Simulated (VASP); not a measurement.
# Settings for SnTe: excitations by TDDFT

SnTe, Fm-3m (no. 225), 2 atoms in the cell. DDH, TDDFT by the Casida equation; PAW potentials Te_GW, Sn_d_GW (PBE set). VASP 6.6.1.

Wanted: first bright excitation within 0.05 eV; spectrum broadened by 0.3 eV (imaginary part of ε) within 12 %.

POSCAR:
```
SnTe
1.0
    0.0000000000      3.1508500000      3.1508500000
    3.1508500000      0.0000000000      3.1508500000
    3.1508500000      3.1508500000      0.0000000000
Te Sn
1 1
Direct
    0.5000000000      0.5000000000      0.5000000000
    0.0000000000      0.0000000000      0.0000000000
```

The series start from Conduction bands in the pairs: 4; Valence bands in the pairs: 3; Largest pair energy (eV): 25; Cutoff of the response function (eV): 150; Grid for exchange-like terms: Normal; k mesh: 4 × 4 × 4. Each series keeps the choices made before it, and each single choice may use up half of a tolerance.

## Conduction bands in the pairs

| Conduction bands in the pairs | First bright excitation (eV) | Spectrum broadened by 0.3 eV (imaginary part of ε), largest deviation against the largest value | Time (s) |
|---|---|---|---|
| 1 | 0.137 | 11 % | 96 |
| 2 | 0.136 | 4.2 % | 97 |
| 4 | 0.135 | 1.9 % | 98 |
| 8 (reference) | 0.134 | 0 % | 102 |

Chosen: 2, the loosest value from which every tighter one stays within half of the tolerance.

## Valence bands in the pairs

| Valence bands in the pairs | First bright excitation (eV) | Spectrum broadened by 0.3 eV (imaginary part of ε), largest deviation against the largest value | Time (s) |
|---|---|---|---|
| 1 | 0.137 | 7.2 % | 96 |
| 2 | 0.136 | 2 % | 96 |
| 3 | 0.136 | 0.46 % | 97 |
| 4 | 0.135 | 0.095 % | 97 |
| 6 (reference) | 0.134 | 0 % | 99 |

Chosen: 2.

## Largest pair energy (eV)

| Largest pair energy (eV) | First bright excitation (eV) | Spectrum broadened by 0.3 eV (imaginary part of ε), largest deviation against the largest value | Time (s) |
|---|---|---|---|
| 9 | 0.136 | 2.3 % | 96 |
| 13 | 0.136 | 1.8 % | 96 |
| 18 | 0.136 | 1 % | 97 |
| 25 (reference) | 0.136 | 0 % | 96 |

Chosen: 9.

## Cutoff of the response function (eV)

| Cutoff of the response function (eV) | First bright excitation (eV) | Spectrum broadened by 0.3 eV (imaginary part of ε), largest deviation against the largest value | Time (s) |
|---|---|---|---|
| 40 | 0.131 | 2.5 % | 96 |
| 80 | 0.136 | 0.029 % | 96 |
| 150 (reference) | 0.136 | 0 % | 96 |

Chosen: 40.

## Grid for exchange-like terms

| Grid for exchange-like terms | First bright excitation (eV) | Spectrum broadened by 0.3 eV (imaginary part of ε), largest deviation against the largest value | Time (s) |
|---|---|---|---|
| Normal | 0.131 | 0 % | 96 |
| Fast | 0.131 | 0.018 % | 96 |

Chosen: Normal; no other choice that stays within half of the tolerance saves 30 % of the time.

## k mesh

| k mesh | First bright excitation (eV) | Spectrum broadened by 0.3 eV (imaginary part of ε), largest deviation against the largest value | Time (s) |
|---|---|---|---|
| 2 × 2 × 2 | 0.367 | 330 % | 49 |
| 4 × 4 × 4 | 0.131 | 105 % | 96 |
| 6 × 6 × 6 (reference) | 0.103 | 0 % | 287 |

Chosen: 6 × 6 × 6; the next looser run already misses, so convergence isn't shown beyond this value.

## All choices together

| Input | First bright excitation (eV) | Spectrum broadened by 0.3 eV (imaginary part of ε), largest deviation against the largest value | Time (s) |
|---|---|---|---|
| default band counts on the coarsest mesh (naive) | 0.355 | 288 % | 50 |
| chosen settings | 0.103 | 5.9 % | 287 |
| reference settings throughout | 0.104 | 0 % | 578 |

The chosen settings stay within the tolerance of the reference run, but the reference itself isn't shown to be converged in: k mesh.

## The input

INCAR.step1:
```
  PREC = Accurate
  ENCUT = 260
  ISMEAR = 0
  SIGMA = 0.02
  EDIFF = 1E-8
  LASPH = True
  KPAR = 4
  LWAVE = False
  LCHARG = False
  LEPSILON = True
  LRPA = True
```

INCAR.step2:
```
  PREC = Accurate
  ENCUT = 260
  ISMEAR = 0
  SIGMA = 0.02
  EDIFF = 1E-5
  LASPH = True
  KPAR = 4
  LWAVE = True
  LCHARG = False
  NBANDS = 22
```

INCAR.step3:
```
  PREC = Accurate
  ENCUT = 260
  ISMEAR = 0
  SIGMA = 0.02
  EDIFF = 1E-7
  LASPH = True
  KPAR = 4
  LWAVE = True
  LCHARG = False
  LOPTICS = True
  ALGO = Normal
  NBANDS = 22
  NEDOS = 2000
  CSHIFT = 0.1
  GGA = PE
  LHFCALC = True
  LMODELHF = True
  AEXX = 0.0191
  HFSCREEN = 1.08
  ISTART = 1
  PRECFOCK = Fast
```

INCAR.step4:
```
  PREC = Accurate
  ENCUT = 260
  ISMEAR = 0
  SIGMA = 0.02
  EDIFF = 1E-7
  LASPH = True
  KPAR = 4
  LWAVE = False
  LCHARG = False
  ALGO = TDHF
  NBANDS = 22
  NBANDSO = 2
  NBANDSV = 2
  IBSE = 2
  NBSEEIG = 4
  LHARTREE = True
  LADDER = True
  LFXC = False
  ENCUTGW = 40
  GGA = PE
  LHFCALC = True
  LMODELHF = True
  AEXX = 0.0191
  HFSCREEN = 1.08
  PRECFOCK = Normal
  ANTIRES = 0
  OMEGAMAX = 9
  CSHIFT = 0.15
  NOMEGA = 1000
  ISTART = 1
```

KPOINTS.step1:
```
k-points
0
Gamma
  7 7 7
```

KPOINTS.step2:
```
Automatic mesh
0
Gamma
  6 6 6
  0 0 0
```

Commands (each step's output is kept before the next begins):
```
cat potpaw_PBE.64/Te_GW/POTCAR potpaw_PBE.64/Sn_d_GW/POTCAR > POTCAR
cp INCAR.step1 INCAR
cp KPOINTS.step1 KPOINTS
mpirun -np 4 vasp_std > vasp.out
rm WAVECAR CHG
cp INCAR.step2 INCAR
cp KPOINTS.step2 KPOINTS
mpirun -np 4 vasp_std > vasp.out
cp INCAR.step3 INCAR
mpirun -np 4 vasp_std > vasp.out
cp INCAR.step4 INCAR
mpirun -np 4 vasp_std > vasp.out
```

Limits: The 6×6×6 mesh is coarse for a spectrum: peaks stand apart that a denser mesh merges, and ε at zero frequency can be far too high in small-gap crystals; the k mesh sets how far the pair can spread, so a weakly bound exciton's binding is too large on it; spin-orbit coupling is left out, which can matter with atoms this heavy.

The chosen input took VASP 6.6.1 287 s on 4 cores (Intel Xeon 6975P-C (Granite Rapids)), a shared host.

## An input that fails: no orbital derivatives

VASP's message: WAVEDER is missing or contains insufficient number of bands for this calculation, which will result in incorrect transitions and dielectric function. You should redo the groundstate calculation with LOPTICS = .TRUE. If you wish to proceed anyway, you can set IDIOT = 0.

Changed tags against the starting input:
```
(step 3)
- LOPTICS = True
```
